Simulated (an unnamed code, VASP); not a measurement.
# SnS2 (Berndtite-2T): VASP beside the unnamed code, part 2 of 2

Aim: how closely do two programs agree when they are given the same cell, functional and k mesh? The cell is taken from a series of runs on this material, whose earlier steps may have relaxed, scaled, displaced or heated it; both programs get it as it stands. Other levels of theory on this material are compared in a session of their own.

VASP 6.6.1 and the unnamed code.

So far. Step 3 (VASP: single point, LDA): The run ends at a pressure of -0.73 GPa, with forces up to 0.014 eV/Å.

### 5. VASP: single point, PBEsol

Level of this step: PBEsol; plane waves and PAW (Sn_d, S) (VASP).

With cell and atoms fixed, the geometry can't cause a difference; cores, projectors, grids and the points listed under the comparison can. This pair takes another cell of the material, with 9 atoms against 3 for the pair before.

INCAR reads:

```
SYSTEM = SnS2
PREC = Accurate
ENCUT = 400
EDIFF = 1E-06
NELM = 120
ISMEAR = -1
SIGMA = 0.02
LREAL = .FALSE.
ALGO = Normal
GGA = PS
NBANDS = 48
LORBIT = 11
LWAVE = .FALSE.
LCHARG = .FALSE.
ISIF = 2
LASPH = .TRUE.
GGA_COMPAT = .FALSE.
EFERMI = MIDGAP
KPAR = 2
```

POSCAR reads:

```
SnS2
1.0
    5.4585000000     -3.1514664444      0.0000000000
    5.4585000000      3.1514664444      0.0000000000
   -3.6390000000      0.0000000000      5.8680000000
Sn S
3 6
Direct
    1.0000000000      0.0000000000      0.0000000000
    0.3333333333      0.3333333333      0.0000000000
    0.6666666667      0.6666666667      0.0000000000
    0.2500000000      0.5833333333      0.7500000000
    0.5833333333      0.9166666667      0.7500000000
    0.9166666667      0.2500000000      0.7500000000
    0.7500000000      0.4166666667      0.2500000000
    0.0833333333      0.7500000000      0.2500000000
    0.4166666667      0.0833333333      0.2500000000
```

KPOINTS reads:

```
Automatic mesh
0
Gamma
6 6 6
0 0 0
```

Potentials, in the order of the species: Sn_d and S (PBE family, release 64).

Launch:

```sh
> mpirun -np 2 vasp_std
```

Numbers of over 12 decimals in the logs are rounded to 6 here.

Output:

```text
[banner, memory and clock lines left out]
running    2 mpi-ranks, on    1 nodes
[...]
[... a notice as in an earlier step ...]

 LDA part: xc-table for (Slater+PW92), standard interpolation
 POSCAR, INCAR and KPOINTS ok, starting setup
[...]
entering main loop
       N       E                     dE             d eps       ncg     rms          rms(c)
DAV:   1     0.789984138636E+03    0.78998E+03   -0.30102E+04  4048   0.169E+03
DAV:   2     0.955951557847E+02   -0.69439E+03   -0.66992E+03  3984   0.506E+02
DAV:   3    -0.358222049420E+02   -0.13142E+03   -0.12630E+03  4568   0.186E+02
DAV:   4    -0.438368353114E+02   -0.80146E+01   -0.79184E+01  4536   0.504E+01
[...]
DAV:  12    -0.427988406724E+02   -0.12409E-04   -0.12359E-05  4448   0.236E-02    0.159E-02
DAV:  13    -0.427988446141E+02   -0.39416E-05   -0.82952E-06  4160   0.175E-02    0.417E-03
DAV:  14    -0.427988447229E+02   -0.10886E-06   -0.68918E-07  2896   0.440E-03
   1 F= -.42798845E+02 E0= -.42798845E+02  d E =-.146301E-15
```

Parts of OUTCAR (step 5):

```text
  Total        1.3048416      1.3048416      1.5459567     -0.0000000      0.0000000      0.0000000
  in kB       10.3552898     10.3552898     12.2687921     -0.0000003      0.0000000      0.0000000
  external PRESSURE =      10.9931239 kB  Pullay stress =       0.0000000 kB

 POSITION                                       TOTAL-FORCE (eV/Angst)
 -----------------------------------------------------------------------------------
      0.00000      0.00000      0.00000         0.000000      0.000000     -0.000000
      3.63900      0.00000      0.00000         0.000000     -0.000000     -0.000000
      7.27800      0.00000      0.00000         0.000000     -0.000000     -0.000000
      1.81950      1.05049      4.40100        -0.000000      0.000000     -0.101265
      5.45850      1.05049      4.40100        -0.000000      0.000000     -0.101265
      3.63900     -2.10098      4.40100        -0.000000      0.000000     -0.101265
      5.45850     -1.05049      1.46700         0.000000      0.000000      0.101265
      3.63900      2.10098      1.46700         0.000000      0.000000      0.101265
      1.81950     -1.05049      1.46700         0.000000      0.000000      0.101265
 -----------------------------------------------------------------------------------
    total drift:                                0.000000      0.000000      0.000000

  FREE ENERGIE OF THE ION-ELECTRON SYSTEM (eV)
  ---------------------------------------------------
  free  energy   TOTEN  =       -42.7988447229 eV

  energy  without entropy=      -42.7988447229  energy(sigma->0) =      -42.79884472

[... 3 further parts left out ...]
[key lines of the parts left out:]
E-fermi :   5.4059
```

The run ends at a pressure of 1.10 GPa, with forces up to 0.10 eV/Å.

### 6. The unnamed code: single point, PBEsol

The same cell, functional, mesh and smearing now go to the unnamed code, which takes its cutoff from its data sets.

The cell is taken from a series of runs on this material, whose earlier steps may have relaxed, scaled, displaced or heated it; both programs get it as it stands.

input.yaml reads:

```yaml
crystal:
  lattice:
    - [5.4585, -3.1514664444, 0.0]
    - [5.4585, 3.1514664444, 0.0]
    - [-3.639, 0.0, 5.868]
  atoms:
    - { symbol: Sn, position: [0.0, 0.0, 0.0] }
    - { symbol: Sn, position: [0.3333333333, 0.3333333333, 0.0] }
    - { symbol: Sn, position: [0.6666666667, 0.6666666667, 0.0] }
    - { symbol: S, position: [0.25, 0.5833333333, 0.75] }
    - { symbol: S, position: [0.5833333334, 0.9166666667, 0.75] }
    - { symbol: S, position: [0.9166666667, 0.25, 0.75] }
    - { symbol: S, position: [0.75, 0.4166666667, 0.25] }
    - { symbol: S, position: [0.0833333333, 0.75, 0.25] }
    - { symbol: S, position: [0.4166666666, 0.0833333333, 0.25] }
kpoints:
  mp_grid: { grid: [6, 6, 6] }
scf:
  occupations: { method: fermi_dirac, width: 0.02 }
  n_extra_bands: 8
hamiltonian:
  xc: pbesol
  pseudopotentials: { kind: paw, source: dft }
output:
  forces: true
  core_levels:
    shells: { Sn: ["3d"] }
    counted_from: conduction_bottom
    add_spin: false
```

Launch:

```sh
> dft run input.yaml --threads 4 --pin off --max-ram 8192MiB --backend cpu --events-out ev --progress --plain --runs-dir out
```

Output:

```text
[...]
Crystal: 9 atoms, lattice volume = 201.886 Å³
Basis set: ecut = 640 eV, 7423 PW (Γ), exchange–correlation on 120×120×128 points (8 copies of the dense FFT grid, shifted against one another)
Bands: 59, of which v1, the nominal top of the filled ones, is band 51 counted from 1 (50 counted from 0)
Symmetry: 18 space group operations
[...]
k-points: 40 of 216
[...]
k-point 2: bands = [... 47 lower, 6.8218, 6.8218, 7.1873, 7.1873, 9.4175, 10.1988, 10.2963, 11.0289, ... 4 higher]
  k-point 39: bands = [... 47 lower, 6.9139, 7.1244, 7.1482, 7.1873, 9.2356, 9.2862, 9.5776, 12.0320, ... 4 higher]
[...]
the holes have no spin, as output.core_levels.add_spin types it
  atom         alike  shell      binding/eV   shift/eV difference/eV images/eV   SCF
  Sn 0             3     3d               –     +0.000       485.206         –     9
[...]
[key lines of the parts left out:]
SCF converged after 8 iterations
Free energy (F): -34265.265557 eV
Fermi energy:    8.125334 eV
```

Elapsed: 41 s, on 4 threads of Arm Neoverse V2, shared host; peak memory 1.3 GiB.

### 7. Differences

What differs besides the data sets and the points named for the pairs above, as far as they apply: the data sets hold 102 valence electrons in the unnamed code (on PAW files that the input asks for by source) and 78 in VASP; the unnamed code makes its cores anew for this functional, VASP keeps those of its PBE data sets. Total energies have different zeros and are not compared.

Compared:

| quantity | unnamed code | VASP | difference |
| --- | --- | --- | --- |
| gap on the k mesh (eV) | 1.339 | 1.353 | -0.014 |

Forces (eV/Å; atoms numbered as in POSCAR):

| atom | unnamed code x, y, z | VASP x, y, z |
| --- | --- | --- |
| Sn1 | 0.000, 0.000, 0.000 | 0.000, 0.000, 0.000 |
| Sn2 | 0.000, 0.000, 0.000 | 0.000, 0.000, 0.000 |
| Sn3 | 0.000, 0.000, 0.000 | 0.000, 0.000, 0.000 |
| S4 | 0.000, 0.000, -0.100 | 0.000, 0.000, -0.101 |
| S5 | 0.000, 0.000, -0.100 | 0.000, 0.000, -0.101 |
| S6 | 0.000, 0.000, -0.100 | 0.000, 0.000, -0.101 |
| S7 | 0.000, 0.000, 0.100 | 0.000, 0.000, 0.101 |
| S8 | 0.000, 0.000, 0.100 | 0.000, 0.000, 0.101 |
| S9 | 0.000, 0.000, 0.100 | 0.000, 0.000, 0.101 |

The forces differ by 0.7 meV/Å r.m.s., which is 1.4 % of the r.m.s. force of 0.048 eV/Å (both taken over all components). A gap on the mesh is an upper bound, since the band edges may lie between its points.

### 8. What came out

| Item | Value |
| --- | --- |
| difference in gap on the k mesh (single point, LDA) | -0.028 eV |
| r.m.s. force difference (single point, PBEsol) | 0.69 meV/Å |

In words: The difference in gap on the k mesh is -0.028 eV (single point, LDA), within the 0.08 eV picked in this series as the mark of a large difference. The data sets hold unlike numbers of valence electrons (34 in the unnamed code and 26 in VASP and 102 in the unnamed code and 78 in VASP), so part of the differences may come from the potentials. 4 further pairs of this series are not shown here. Such differences can come from data sets, numerical settings and the points named under the comparisons, not from the functional's error against experiment.

[Lines on the potential files, build, host, timing and source positions are cut from VASP's logs without a mark.]

[Logs are printed without paths, hosts, clocks, repeated set-up lines and the standing remarks that a program may print on its own settings, such as how far it seeks lower states.]

[Hosts, paths, dates, database ids (printed as entryN), source tags and the programs' standing remarks are cut or masked in the printed files.]

[VASP runs that did not converge can be left out without a line of their own.]
